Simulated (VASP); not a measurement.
# Gap, carriers and strain in TiS2 (P-3m1)

The runs below take TiS2 at its given cell and follow the band edges through several levels. The start is a cell from a database of measured crystal structures.

Program: VASP 6.6.1. Level of theory: PBE, no spin polarisation; plane waves and PAW (Ti_sv, S), in the first sound run; inputs show where later runs differ. Results are calculated unless marked as measured.

Most raw output is cut from this account.

The database entry behind the starting cell is an old determination (1949), so it need not match the best structure at ambient conditions.

## Step 1: The starting structure

It takes space group P-3m1 (No. 164, trigonal). Conventional cell: a = 3.412 Å, b = 3.412 Å, c = 5.695 Å, α = 90.00°, β = 90.00°, γ = 120.00°. Nearest to Ti lie 6 S at 2.43 Å. Nearest to S lie 3 Ti at 2.43 Å. Farther neighbours and most contacts between anions are not listed.

Coordinates:

```
Ti S
1.0
     3.41200    0.00000    0.00000
    -1.70600    2.95488    0.00000
     0.00000    0.00000    5.69500
Ti S
1 2
Direct
  0.00000 0.00000 0.00000
  0.33333 0.66667 0.25000
  0.66667 0.33333 0.75000
```

## Step 2: Relaxation of the atoms

The cell is kept as given; the atoms are relaxed first, so that no residual force shifts the band edges.

Input file INCAR:

```
SYSTEM = TiS2
PREC = Accurate
ENCUT = 400
EDIFF = 1E-06
NELM = 100
ISMEAR = 0
SIGMA = 0.02
LREAL = .FALSE.
ALGO = Normal
GGA = PE
NBANDS = 18
LASPH = .TRUE.
LORBIT = 11
LWAVE = .FALSE.
LCHARG = .FALSE.
KPAR = 4
IBRION = 2
NSW = 40
ISIF = 2
EDIFFG = -0.005
```

Input file POSCAR:

```
TiS2
1.0
    3.4120001400      0.0000000000      0.0000000000
   -1.7060000700      2.9548787990      0.0000000000
    0.0000000000      0.0000000000      5.6950000000
Ti S
1 2
Direct
    0.0000000000      0.0000000000      0.0000000000
    0.3333333330      0.6666666670      0.2500000000
    0.6666666670      0.3333333330      0.7500000000
```

Input file KPOINTS:

```
Automatic mesh
0
Gamma
10 10 6
0 0 0
```

The projector-augmented-wave data sets are Ti_sv and S (PBE family, release 64).

Launch:

```sh
mpirun -np 4 vasp_std
```

It took 14 s on 4 MPI ranks of Intel Xeon Platinum 8559C (Emerald Rapids), shared host; peak memory 0.69 GiB; 50 s of CPU time.

This run has no spin polarisation, although Ti can carry a moment. The run keeps the 12 symmetry operations of its start, so it cannot find a distortion of lower symmetry.

The steps of the relaxation:

```
step  energy less that of the first step (eV)  largest force (eV/Å)
   1                                   0.0000                0.1278
   2                                  -0.0011                0.0507
   3                                  -0.0013                0.0003
```

The atoms that moved most (Å):

```
atom     dx     dy      dz  length
  S3  0.000  0.000   0.010   0.010
  S2  0.000  0.000  -0.010   0.010
```

Final coordinates:

```
Ti S
1.0
     3.41200    0.00000    0.00000
    -1.70600    2.95488    0.00000
     0.00000    0.00000    5.69500
Ti S
1 2
Cartesian
  0.0000 0.0000 0.0000
  0.0000 1.9699 1.4135
  1.7060 0.9850 4.2815
```

This step gave:

- SCF cycles: 27
- electrons: 24
- bands: 18
- irreducible k-points: 72
- symmetry operations: 12
- free energy (TOTEN): -19.92 eV
- energy at zero smearing: -19.92 eV
- Fermi energy: 5.449 eV
- pressure: 0.8668 GPa
- metallic: yes

The relaxation ends 0.4 meV an atom lower, with a largest force of 3.1e-4 eV/Å.

## Step 3: Bands on a dense mesh

A dense even mesh and a path are solved together, since either alone can miss a band edge.

Edit INCAR of step 2 so:

```diff
@@ -10,3 +10,3 @@
 GGA = PE
-NBANDS = 18
+NBANDS = 25
 LASPH = .TRUE.
@@ -16,5 +16,2 @@
 KPAR = 4
-IBRION = 2
-NSW = 40
 ISIF = 2
-EDIFFG = -0.005
```

Input file POSCAR:

```
TiS2
1.0
    3.4120001400      0.0000000000      0.0000000000
   -1.7060000700      2.9548787990      0.0000000000
    0.0000000000      0.0000000000      5.6950000000
Ti S
1 2
Direct
    0.0000000000      0.0000000000      0.0000000000
    0.3333333330      0.6666666670      0.2482062138
    0.6666666670      0.3333333330      0.7517937862
```

Input file KPOINTS:

```
Automatic mesh
0
Gamma
14 14 8
0 0 0
```

Input file KPOINTS_OPT:

```
Line mode
24
Line-mode
Reciprocal
  0.00000000   0.00000000   0.00000000 GAMMA
  0.50000000   0.00000000   0.00000000 M

  0.50000000   0.00000000   0.00000000 M
  0.33333333   0.33333333   0.00000000 K

  0.33333333   0.33333333   0.00000000 K
  0.00000000   0.00000000   0.00000000 GAMMA

  0.00000000   0.00000000   0.00000000 GAMMA
  0.00000000   0.00000000   0.50000000 A

  0.00000000   0.00000000   0.50000000 A
  0.50000000   0.00000000   0.50000000 L

  0.50000000   0.00000000   0.50000000 L
  0.33333333   0.33333333   0.50000000 H

  0.33333333   0.33333333   0.50000000 H
  0.00000000   0.00000000   0.50000000 A

  0.50000000   0.00000000   0.50000000 L
  0.50000000   0.00000000   0.00000000 M

  0.33333333   0.33333333   0.00000000 K
  0.33333333   0.33333333   0.50000000 H
```

Launch:

```sh
mpirun -np 4 vasp_std
```

Wall time 31 s (4 MPI ranks); peak memory 1.3 GiB; 2 min of CPU time.

This step gave:

* SCF cycles: 15
* bands: 25
* irreducible k-points: 168
* free energy (TOTEN): -19.93 eV
* Fermi energy: 5.429 eV
* pressure: 0.8658 GPa

Electronic bands along the path, in eV, zero at the Fermi level; # counts the bands kept:

```
          point     #3     #4     #5     #6     #7    #8    #9   #10
              Γ  -2.81  -0.03   0.06   0.06   0.47  0.47  0.92  3.47
0.52 of the way  -3.04  -2.63  -1.29  -0.87   0.43  1.45  1.64  3.40
              M  -2.91  -2.66  -2.63  -1.60   0.22  1.50  1.90  3.70
0.52 of the way  -3.02  -2.87  -2.62  -2.26   0.92  1.57  1.82  3.12
              K  -4.11  -2.64  -2.64  -2.34   1.12  1.77  1.77  2.97
0.48 of the way  -3.42  -2.67  -2.10  -0.99   0.72  1.55  1.75  2.81
              Γ  -2.81  -0.03   0.06   0.06   0.47  0.47  0.92  3.47
0.52 of the way  -2.79  -1.24  -0.03  -0.03   0.47  0.47  1.35  3.63
              A  -2.77  -2.40  -0.11  -0.11   0.46  0.46  1.50  3.76
0.48 of the way  -2.66  -2.58  -1.32  -1.19   0.46  1.49  1.96  2.87
              L  -2.83  -2.81  -1.28  -1.27  -0.04  1.50  1.87  3.37
0.52 of the way  -2.97  -2.95  -2.20  -1.69   0.63  1.57  1.69  3.16
              H  -3.83  -3.01  -2.21  -2.21   1.14  1.47  1.47  3.63
0.52 of the way  -2.79  -2.34  -1.99  -1.28   0.88  1.22  2.00  3.02
              A  -2.77  -2.40  -0.11  -0.11   0.46  0.46  1.50  3.76
      jump to L  -2.83  -2.81  -1.28  -1.27  -0.04  1.50  1.87  3.37
0.48 of the way  -2.89  -2.76  -1.84  -1.42   0.12  1.50  1.89  3.58
              M  -2.91  -2.66  -2.63  -1.60   0.22  1.50  1.90  3.70
      jump to K  -4.11  -2.64  -2.64  -2.34   1.12  1.77  1.77  2.97
0.52 of the way  -4.09  -2.65  -2.40  -2.40   1.14  1.59  1.59  3.32
              H  -3.83  -3.01  -2.21  -2.21   1.14  1.47  1.47  3.63
```

Of the projections kept (Ti, S), the largest for each band there; the rest of the weight can lie on other orbitals:

| point | #3 | #4 | #5 | #6 | #7 | #8 | #9 | #10 |
| --- | --- | --- | --- | --- | --- | --- | --- | --- |
| Γ | Ti 0.54 | S 0.98 | S 0.97 | S 0.97 | Ti 0.99 | Ti 0.99 | Ti 0.93 | Ti 0.61 |
| M | S 0.57 | Ti 0.50 | S 0.92 | S 0.92 | Ti 0.83 | Ti 1.00 | Ti 0.96 | Ti 0.84 |
| K | S 0.66 | S 0.71 | S 0.71 | S 0.88 | Ti 0.97 | Ti 0.86 | Ti 0.86 | Ti 0.87 |
| Γ | Ti 0.54 | S 0.98 | S 0.97 | S 0.97 | Ti 0.99 | Ti 0.99 | Ti 0.93 | Ti 0.61 |
| A | Ti 0.55 | S 0.97 | S 0.97 | S 0.97 | Ti 0.99 | Ti 0.99 | Ti 0.81 | Ti 0.59 |
| L | S 0.53 | S 0.60 | S 0.91 | S 0.92 | Ti 0.91 | Ti 1.00 | Ti 0.96 | Ti 0.72 |

Of the bands kept, 3 cross the Fermi level on this path.

## Step 4: Bands with spin-orbit coupling

This step: PBE, spin-orbit coupling, no spin polarisation; plane waves and PAW (Ti_sv, S) (VASP 6.6.1).

Spin-orbit coupling can split and shift the band edges, more so for heavy elements, so the bands are solved again with spinors.

Edit INCAR of step 3 so:

```diff
@@ -10,4 +10,9 @@
 GGA = PE
-NBANDS = 25
+LNONCOLLINEAR = .TRUE.
+MAGMOM = 0 0 0 0 0 0 0 0 0
+NBANDS = 36
+GGA_COMPAT = .FALSE.
 LASPH = .TRUE.
+LSORBIT = .TRUE.
+LMAXMIX = 4
 LORBIT = 11
```

POSCAR is that of step 3.

Input file KPOINTS:

```
Automatic mesh
0
Gamma
10 10 6
0 0 0
```

Edit KPOINTS_OPT of step 3 so:

```diff
@@ -1,3 +1,3 @@
 Line mode
-24
+16
 Line-mode
```

Launch:

```sh
mpirun -np 4 vasp_ncl
```

Run time: 61 s. Hardware: 4 MPI ranks; peak memory 1.7 GiB.

This step gave:

* SCF cycles: 17
* bands: 36
* irreducible k-points: 72
* Fermi energy: 5.455 eV
* pressure: 0.8452 GPa

The spin moment in the PAW sphere vanishes on all atoms.

On-site spin-orbit energy by atom:

| atom | on-site spin-orbit energy (eV) |
| --- | --- |
| Ti1 | -0.0108 |
| S2 | -0.0022 |
| S3 | -0.0022 |

The electronic bands at the labelled points (eV, zero at the Fermi level; # counts the bands kept):

```csv
point,#7,#8,#9,#10,#11,#12,#13,#14
Γ,-0.09,-0.09,0.03,0.03,0.07,0.07,0.45,0.45
0.53 of the way,-2.65,-2.65,-1.34,-1.34,-0.95,-0.95,0.40,0.40
M,-2.68,-2.68,-2.66,-2.66,-1.62,-1.62,0.19,0.19
0.53 of the way,-2.89,-2.89,-2.66,-2.66,-2.29,-2.29,0.91,0.91
K,-2.67,-2.67,-2.67,-2.67,-2.36,-2.36,1.10,1.10
0.47 of the way,-2.72,-2.72,-2.16,-2.16,-1.06,-1.06,0.70,0.70
Γ,-0.09,-0.09,0.03,0.03,0.07,0.07,0.45,0.45
0.53 of the way,-1.31,-1.31,-0.10,-0.10,-0.02,-0.02,0.44,0.44
A,-2.43,-2.43,-0.17,-0.17,-0.10,-0.10,0.43,0.43
0.47 of the way,-2.57,-2.57,-1.36,-1.36,-1.20,-1.20,0.45,0.45
L,-2.82,-2.82,-1.34,-1.34,-1.27,-1.27,-0.07,-0.07
0.47 of the way,-2.92,-2.92,-2.15,-2.15,-1.64,-1.64,0.52,0.52
H,-3.03,-3.03,-2.24,-2.24,-2.23,-2.23,1.12,1.12
0.47 of the way,-2.46,-2.46,-2.23,-2.23,-1.37,-1.37,0.88,0.88
A,-2.43,-2.43,-0.17,-0.17,-0.10,-0.10,0.43,0.43
jump to L,-2.82,-2.82,-1.34,-1.34,-1.27,-1.27,-0.07,-0.07
0.47 of the way,-2.79,-2.79,-1.85,-1.85,-1.44,-1.44,0.09,0.09
M,-2.68,-2.68,-2.66,-2.66,-1.62,-1.62,0.19,0.19
jump to K,-2.67,-2.67,-2.67,-2.67,-2.36,-2.36,1.10,1.10
0.53 of the way,-2.69,-2.69,-2.42,-2.42,-2.41,-2.41,1.11,1.11
H,-3.03,-3.03,-2.24,-2.24,-2.23,-2.23,1.12,1.12
```

Of the projections kept (Ti, S), the largest for each band there; the rest of the weight can lie on other orbitals:

```csv
point,#7,#8,#9,#10,#11,#12,#13,#14
Γ,S 0.98,S 0.98,S 0.97,S 0.97,S 0.97,S 0.97,Ti 1.00,Ti 1.00
M,Ti 0.50,Ti 0.50,S 0.92,S 0.92,S 0.92,S 0.92,Ti 0.83,Ti 0.83
K,S 0.72,S 0.72,S 0.71,S 0.71,S 0.88,S 0.88,Ti 0.97,Ti 0.97
Γ,S 0.98,S 0.98,S 0.97,S 0.97,S 0.97,S 0.97,Ti 1.00,Ti 1.00
A,S 0.97,S 0.97,S 0.97,S 0.97,S 0.97,S 0.97,Ti 0.99,Ti 0.99
L,S 0.58,S 0.58,S 0.92,S 0.92,S 0.92,S 0.92,Ti 0.91,Ti 0.91
```

## Step 5: Orbitals for bands with HSE06

This step: PBE, no spin polarisation; plane waves and PAW (Ti_sv, S) (VASP 6.6.1).

The hybrid starts from PBE orbitals, which saves many expensive cycles.

Input file INCAR:

```
SYSTEM = TiS2
PREC = Accurate
ENCUT = 400
EDIFF = 1E-05
NELM = 100
ISMEAR = 0
SIGMA = 0.02
LREAL = .FALSE.
ALGO = Normal
GGA = PE
NBANDS = 18
LASPH = .TRUE.
LORBIT = 11
LWAVE = .TRUE.
LCHARG = .FALSE.
KPAR = 4
```

POSCAR is that of step 4.

Input file KPOINTS:

```
Automatic mesh
0
Gamma
6 6 4
0 0 0
```

Launch:

```sh
mpirun -np 4 vasp_std
```

Elapsed: 4.4 s, on 4 MPI ranks; peak memory 0.6 GiB.

The k-mesh is coarse for a metal.

Numbers from this step:

```
SCF cycles              : 15
bands                   : 18
irreducible k-points    : 24
free energy (TOTEN)     : -19.90 eV
energy at zero smearing : -19.90 eV
Fermi energy            : 5.413 eV
pressure                : 1.006 GPa
```

The run ends at a pressure of 1.01 GPa, with forces up to 0.015 eV/Å.

## Step 6: Bands with HSE06

This step: HSE06, no spin polarisation; plane waves and PAW (Ti_sv, S) (VASP 6.6.1).

A quarter of screened exact exchange corrects much of the semilocal gap error; its cost forces a coarser mesh.

Input file INCAR:

```
SYSTEM = TiS2
PREC = Accurate
ENCUT = 400
EDIFF = 1E-06
NELM = 100
ISMEAR = 0
SIGMA = 0.02
LREAL = .FALSE.
ALGO = Normal
LHFCALC = .TRUE.
AEXX = 0.25
GGA = PE
HFSCREEN = 0.2
LASPH = .TRUE.
NBANDS = 18
PRECFOCK = Fast
LORBIT = 11
LWAVE = .FALSE.
LCHARG = .FALSE.
KPAR = 4
ISIF = 2
```

POSCAR is that of step 5.

KPOINTS is that of step 5.

Edit KPOINTS_OPT of step 4 so:

```diff
@@ -1,3 +1,3 @@
 Line mode
-16
+8
 Line-mode
```

The WAVECAR or CHGCAR of an earlier step is read.

Launch:

```sh
mpirun -np 4 vasp_std
```

It took 13 min on 4 MPI ranks; peak memory 1.2 GiB; 50 min of CPU time.

The PAW data sets were made with PBE, which is usual practice but a small mismatch for other functionals.

This step gave:

* SCF cycles: 12
* free energy (TOTEN): -24.26 eV
* Fermi energy: 5.419 eV
* pressure: -0.9326 GPa
* metallic: no
* least gap on mesh and path: 0.5911 eV
* least direct gap on mesh and path: 1.159 eV
* valence top at k: 0, 0, 0
* conduction bottom at k: 0.5, 0, 0.5
* least direct gap at k: 0, 0, 0

Electronic bands along the path, in eV, zero at the valence-band top; v1 is the highest filled band, c1 the lowest empty one:

```csv
point,v4,v3,v2,v1,c1,c2,c3,c4
Γ,-3.36,-0.13,0.00,0.00,1.16,1.16,1.76,4.23
0.57 of the way,-3.83,-3.16,-1.60,-1.28,1.06,2.36,2.66,4.20
M,-3.35,-3.20,-3.06,-1.92,0.84,2.42,2.92,4.47
0.57 of the way,-3.60,-3.38,-3.10,-2.68,1.77,2.47,2.78,3.81
K,-4.73,-3.10,-3.10,-2.80,2.02,2.70,2.70,3.65
0.43 of the way,-4.28,-3.26,-2.68,-1.41,1.56,2.44,2.75,3.40
Γ,-3.36,-0.13,0.00,0.00,1.16,1.16,1.76,4.23
0.57 of the way,-3.33,-1.61,-0.11,-0.11,1.15,1.15,2.23,4.43
A,-3.32,-2.74,-0.18,-0.18,1.14,1.14,2.38,4.55
0.43 of the way,-3.21,-2.72,-1.60,-1.27,1.20,2.26,2.88,3.51
L,-3.38,-3.30,-1.58,-1.56,0.59,2.41,2.88,4.16
0.57 of the way,-3.55,-3.50,-2.69,-2.11,1.48,2.51,2.63,3.86
H,-4.47,-3.51,-2.65,-2.65,2.05,2.39,2.39,4.36
0.57 of the way,-3.32,-2.60,-2.02,-1.54,1.67,1.98,2.98,3.58
A,-3.32,-2.74,-0.18,-0.18,1.14,1.14,2.38,4.55
jump to L,-3.38,-3.30,-1.58,-1.56,0.59,2.41,2.88,4.16
0.43 of the way,-3.37,-3.32,-2.05,-1.71,0.72,2.41,2.89,4.34
M,-3.35,-3.20,-3.06,-1.92,0.84,2.42,2.92,4.47
jump to K,-4.73,-3.10,-3.10,-2.80,2.02,2.70,2.70,3.65
0.57 of the way,-4.70,-3.19,-2.81,-2.81,2.04,2.49,2.49,4.08
H,-4.47,-3.51,-2.65,-2.65,2.05,2.39,2.39,4.36
```

Of the projections kept (Ti, S), the largest for each band there; the rest of the weight can lie on other orbitals:

```
point       v4       v3      v2      v1       c1       c2       c3       c4
    Γ  Ti 0.53   S 0.98  S 0.96  S 0.96  Ti 1.00  Ti 1.00  Ti 0.93  Ti 0.61
    M   S 0.60  Ti 0.50  S 0.92  S 0.91  Ti 0.86  Ti 1.00  Ti 0.96  Ti 0.84
    K   S 0.66   S 0.72  S 0.72  S 0.87  Ti 0.98  Ti 0.88  Ti 0.88  Ti 0.86
    Γ  Ti 0.53   S 0.98  S 0.96  S 0.96  Ti 1.00  Ti 1.00  Ti 0.93  Ti 0.61
    A  Ti 0.55   S 0.97  S 0.97  S 0.97  Ti 1.00  Ti 1.00  Ti 0.83  Ti 0.60
    L   S 0.53   S 0.61  S 0.90  S 0.92  Ti 0.92  Ti 1.00  Ti 0.97  Ti 0.73
```

Force by atom:

| atom | x (eV/Å) | y (eV/Å) | z (eV/Å) | size |
| --- | --- | --- | --- | --- |
| Ti1 | 0.000 | 0.000 | 0.000 | 0.000 |
| S2 | 0.000 | 0.000 | -0.374 | 0.374 |
| S3 | 0.000 | 0.000 | 0.374 | 0.374 |

At this level the gap is 0.59 eV. Forces of up to 0.37 eV/Å remain, so this geometry is not at rest at this level.

## Step 7: Summary of results

```
gap, PBE                               : none
gap with spin-orbit coupling           : none
gap, HSE06 without spin-orbit coupling : 0.591 eV
```

At this level the bands overlap or touch. HSE06, on a coarser mesh, gives 0.59 eV, a gap that the semilocal functional misses. Masses were not obtained, since there is no gap at this level. The strain response was not obtained, since there is no gap at this level.

[Lines on the potential files, build, host, timing and source positions are cut from VASP's logs without a mark.]

[Logs are printed without paths, hosts, clocks, repeated set-up lines and the standing remarks that a program may print on its own settings, such as how far it seeks lower states.]

[Hosts, paths, dates, database ids (printed as entryN), source tags and the programs' standing remarks are cut or masked in the printed files.]

[In band tables of VASP the shares of atoms and orbitals are scaled to a sum of 1 inside the atoms' spheres.]

[Gaps and slopes under strain along one axis are those of the sampled path and mesh points; where strain splits equal valleys, another of them can be the edge.]
